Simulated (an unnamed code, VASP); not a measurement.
# Be3N2: VASP beside the unnamed code, part 2 of 2

Aim: how closely do two programs agree when they are given the same cell, functional and k mesh? The cell is taken from a series of runs on this material, whose earlier steps may have relaxed, scaled, displaced or heated it; both programs get it as it stands.

VASP 6.6.1 and the unnamed code.

So far: Set-up; the unnamed code: single point, HSE06.

**3. VASP: single point, HSE06**

Level of this step: HSE06; plane waves and PAW (Be, N) (VASP).

The same cell, functional and mesh now go to VASP, with its own data sets.

Lines of VASP's logs that name or quote its potential files are left out.

The run reads the wave functions of an earlier VASP run, which isn't shown here.

The input, INCAR:

```
SYSTEM = Be3N2
PREC = Accurate
ENCUT = 520
EDIFF = 1E-06
NELM = 100
ISMEAR = 0
SIGMA = 0.01
LREAL = .FALSE.
ALGO = Normal
LHFCALC = .TRUE.
AEXX = 0.25
GGA = PE
HFSCREEN = 0.208
LASPH = .TRUE.
NBANDS = 14
PRECFOCK = Fast
LORBIT = 11
LWAVE = .FALSE.
LCHARG = .FALSE.
KPAR = 8
ISIF = 2
```

The input, POSCAR:

```
Be3N2
1.0
    1.4340031061      0.8279220793      4.9148778194
   -1.4340031061      0.8279220793      4.9148778194
    0.0000000000     -1.6558441586      4.9148778194
Be N
3 2
Direct
    0.8591497141      0.8591497141      0.8591497141
    0.3173933392      0.3173933392      0.3173933392
    0.0889674664      0.0889674664      0.0889674664
    0.2039753871      0.2039753871      0.2039753871
    0.7086140932      0.7086140932      0.7086140932
```

The input, KPOINTS:

```
Automatic mesh
0
Gamma
6 6 6
0 0 0
```

PAW data sets: Be and N (PBE family, release 64).

Started as:

```sh
> mpirun -np 8 vasp_std
```

Numbers of over 12 decimals in the logs are rounded to 6 here.

What it wrote:

```text
[banner, memory and clock lines left out]
running    8 mpi-ranks, on    1 nodes
 distrk:  each k-point on    1 cores,    8 groups
 distr:  one band on    1 cores,    1 groups

 POSCAR found type information on POSCAR BeN
 POSCAR found :  2 types and       5 ions
|                                                                             |
|           W    W    AA    RRRRR   N    N  II  N    N   GGGG   !!!           |
|           W    W   A  A   R    R  NN   N  II  NN   N  G    G  !!!           |
|           W    W  A    A  R    R  N N  N  II  N N  N  G       !!!           |
|           W WW W  AAAAAA  RRRRR   N  N N  II  N  N N  G  GGG   !            |
|           WW  WW  A    A  R   R   N   NN  II  N   NN  G    G                |
|           W    W  A    A  R    R  N    N  II  N    N   GGGG   !!!           |
|                                                                             |
|     For optimal performance we recommend to set                             |
|       NCORE = 2 up to number-of-cores-per-socket                            |
|     NCORE specifies how many cores store one orbital (NPAR=cpu/NCORE).      |
|     This setting can greatly improve the performance of VASP for DFT.       |
|     The default, NCORE=1 might be grossly inefficient on modern             |
|     multi-core architectures or massively parallel machines. Do your        |
|     Unfortunately you need to use the default for GW and RPA                |
|     calculations (for HF NCORE is supported but not extensively tested      |
|     yet).                                                                   |
|                                                                             |

 LDA part: xc-table for (Slater+PW92), standard interpolation
 found WAVECAR, reading the header
 POSCAR, INCAR and KPOINTS ok, starting setup
 FFT: planning ... GRIDC
 FFT: planning ... GRID_SOFT
 FFT: planning ... GRID
 reading WAVECAR
 the WAVECAR file was read successfully
 initial charge from wavefunction
 entering main loop
       N       E                     dE             d eps       ncg     rms          rms(c)
DAV:   1    -0.374995601526E+02   -0.37500E+02   -0.40996E-01   950   0.707E+00    0.526E-01
DAV:   2    -0.375030523374E+02   -0.34922E-02   -0.80483E-03  1256   0.786E-01    0.352E-01
DAV:   3    -0.375022872832E+02    0.76505E-03   -0.24135E-04  1226   0.144E-01    0.205E-01
DAV:   4    -0.375020249948E+02    0.26229E-03   -0.11991E-04  1268   0.941E-02    0.118E-01
DAV:   5    -0.375019452042E+02    0.79791E-04   -0.30633E-05  1262   0.503E-02    0.682E-02
DAV:   6    -0.375019180590E+02    0.27145E-04   -0.76608E-06  1226   0.279E-02    0.385E-02
DAV:   7    -0.375019092252E+02    0.88339E-05   -0.31386E-06  1184   0.181E-02    0.214E-02
DAV:   8    -0.375019065351E+02    0.26901E-05   -0.94191E-07   688   0.104E-02    0.123E-02
DAV:   9    -0.375019057432E+02    0.79189E-06   -0.45142E-07   574   0.724E-03
   1 F= -.37501906E+02 E0= -.37501906E+02  d E =-.263056E-30
```

OUTCAR, selected parts (step 3):

```text
ion  position               nearest neighbor table
   1  0.859  0.859  0.859-   4 1.66   4 1.66   4 1.66   3 2.25   3 2.25   3 2.25
   2  0.317  0.317  0.317-   4 1.67   5 1.86   5 1.86   5 1.86   3 2.27   3 2.27   3 2.27
   3  0.089  0.089  0.089-   4 1.70   5 1.80   5 1.80   5 1.80   1 2.25   1 2.25   1 2.25   2 2.27
                             2 2.27   2 2.27
   4  0.204  0.204  0.204-   1 1.66   1 1.66   1 1.66   2 1.67   3 1.70
   5  0.709  0.709  0.709-   3 1.80   3 1.80   3 1.80   2 1.86   2 1.86   2 1.86

  LATTYP: Found a trigonal (rhomboedric) cell.
 ALAT       =     5.1863131276
 COS(alpha) =     0.8470981601

 Subroutine GETGRP returns: Found  6 space group operations
 (whereof  6 operations were pure point group operations)

The static configuration has the point symmetry C_3v.

 Found     32 irreducible k-points:

   k-points           NKPTS =     32   k-points in BZ     NKDIM =    216   number of bands    NBANDS=     14

   dimension x,y,z NGX =    40 NGY =   40 NGZ =   40
   dimension x,y,z NGXF=    80 NGYF=   80 NGZF=   80

   ENCUT  =  520.0 eV  38.22 Ry    6.18 a.u.   9.64  9.64  9.64*2*pi/ulx,y,z

   NELECT =      16.0000    total number of electrons

 k-points in reciprocal lattice and weights: Automatic mesh
   0.00000000  0.00000000  0.00000000       0.005
   0.16666667 -0.00000000  0.00000000       0.028
   0.33333333 -0.00000000  0.00000000       0.028
   0.50000000 -0.00000000  0.00000000       0.014
   0.16666667  0.16666667  0.00000000       0.028
   0.33333333  0.16666667 -0.00000000       0.056
   0.50000000  0.16666667 -0.00000000       0.056
  -0.33333333  0.16666667 -0.00000000       0.056
  -0.16666667  0.16666667  0.00000000       0.028
[...]
-0.33333333  0.50000000  0.33333333       0.028
   0.50000000  0.50000000  0.50000000       0.005

  exchange ACFDT corr.  =         0.00000000  see jH, gK, PRB 81, 115126

 average (electrostatic) potential at core
       1 -29.8394       2 -31.0199       3 -30.9219       4 -55.6126       5 -56.6249

 E-fermi :   4.8464

 k-point     1 :       0.0000    0.0000    0.0000
  band No.  band energies     occupation
    ...
      4       3.5929      2.00000
      5       3.5929      2.00000
      6       4.3527      2.00000
      7       4.7686      2.00000
      8       4.7686      2.00000
      9      11.9582      0.00000
     10      13.9626      0.00000
     11      14.6109      0.00000
     12      14.6109      0.00000
     13      17.2761      0.00000
    ...

 k-point     2 :       0.1667   -0.0000    0.0000
  band No.  band energies     occupation
    ...
      4       1.8010      2.00000
      5       3.0351      2.00000
      6       3.0581      2.00000
      7       4.0892      2.00000
      8       4.1144      2.00000
      9      12.8688      0.00000
     10      13.7556      0.00000
     11      15.3408      0.00000
     12      15.8193      0.00000
     13      16.7226      0.00000
    ...

 k-point     3 :       0.3333   -0.0000    0.0000
  band No.  band energies     occupation
    ...
      4      -0.6978      2.00000
      5       0.4782      2.00000
      6       2.1359      2.00000
      7       2.9985      2.00000
      8       3.1386      2.00000
      9      12.2542      0.00000
     10      13.3739      0.00000
     11      16.1286      0.00000
     12      16.4264      0.00000
     13      17.5714      0.00000
    ...

  Total       -1.9995648     -1.9995648     -1.7558676      0.0000000     -0.0000000      0.0000000
  in kB      -91.5045170    -91.5045170    -80.3523932      0.0000000     -0.0000000      0.0000000
  external PRESSURE =     -87.7871424 kB  Pullay stress =       0.0000000 kB

  energy-cutoff  :      520.00
  volume of cell :       35.01
      direct lattice vectors                 reciprocal lattice vectors
     1.434003106  0.827922079  4.914877819     0.348674280  0.201307189  0.067821286
    -1.434003106  0.827922079  4.914877819    -0.348674280  0.201307189  0.067821286
     0.000000000 -1.655844159  4.914877819     0.000000000 -0.402614378  0.067821286

 POSITION                                       TOTAL-FORCE (eV/Angst)
 -----------------------------------------------------------------------------------
      0.00000      0.00000     12.66785         0.000000      0.000000     -0.001642
      0.00000      0.00000      4.67985         0.000000     -0.000000      0.023379
      0.00000      0.00000      1.31179         0.000000      0.000000     -0.035041
      0.00000      0.00000      3.00754         0.000000     -0.000000      0.041136
      0.00000      0.00000     10.44826         0.000000     -0.000000     -0.027832
 -----------------------------------------------------------------------------------
    total drift:                               -0.000001      0.000004      0.000085

  FREE ENERGIE OF THE ION-ELECTRON SYSTEM (eV)
  ---------------------------------------------------
  free  energy   TOTEN  =       -37.5019057432 eV

  energy  without entropy=      -37.5019057432  energy(sigma->0) =      -37.50190574

 total charge
# of ion       s       p       d       tot
------------------------------------------
    1        0.477   0.869   0.000   1.346
    2        0.395   0.717   0.000   1.113
    3        0.418   0.808   0.000   1.226
    4        1.215   2.721   0.000   3.936
    5        1.205   2.611   0.000   3.816
--------------------------------------------------
tot          3.711   7.726   0.000  11.437

[... 3 further parts left out ...]
```

The run ends at a pressure of -8.78 GPa, with forces up to 0.041 eV/Å.

**4. Side by side**

Known differences besides the potentials themselves: exact exchange at q = 0 is treated differently, which shows on coarse meshes; VASP keeps PBE cores, the unnamed code makes them for the functional; fixed occupations in the unnamed code, narrow Gaussian smearing in VASP; the cutoff is 420 eV in the unnamed code and 520 eV in VASP; VASP takes a coarser grid for exact exchange (PRECFOCK = Fast). Total energies have different zeros and are not compared.

The two programs side by side:

```tsv
quantity	unnamed code	VASP	difference
gap on the k mesh (eV)	3.987	3.970	+0.016
```

A gap on the mesh is an upper bound, since the band edges may lie between its points.

**5. Results**

- difference in gap on the k mesh (single point, HSE06): 0.016 eV

What this shows: The difference in gap on the k mesh is 0.016 eV (single point, HSE06), within the 0.08 eV picked in this series as the mark of a large difference. Such differences can come from data sets, numerical settings and the points named under the comparisons, not from the functional's error against experiment.

[Lines on the potential files, build, host, timing and source positions are cut from VASP's logs without a mark.]

[Logs are printed without paths, hosts, clocks, repeated set-up lines and the standing remarks that a program may print on its own settings, such as how far it seeks lower states.]

[Hosts, paths, dates, database ids (printed as entryN), source tags and the programs' standing remarks are cut or masked in the printed files.]

[VASP runs that did not converge can be left out without a line of their own.]
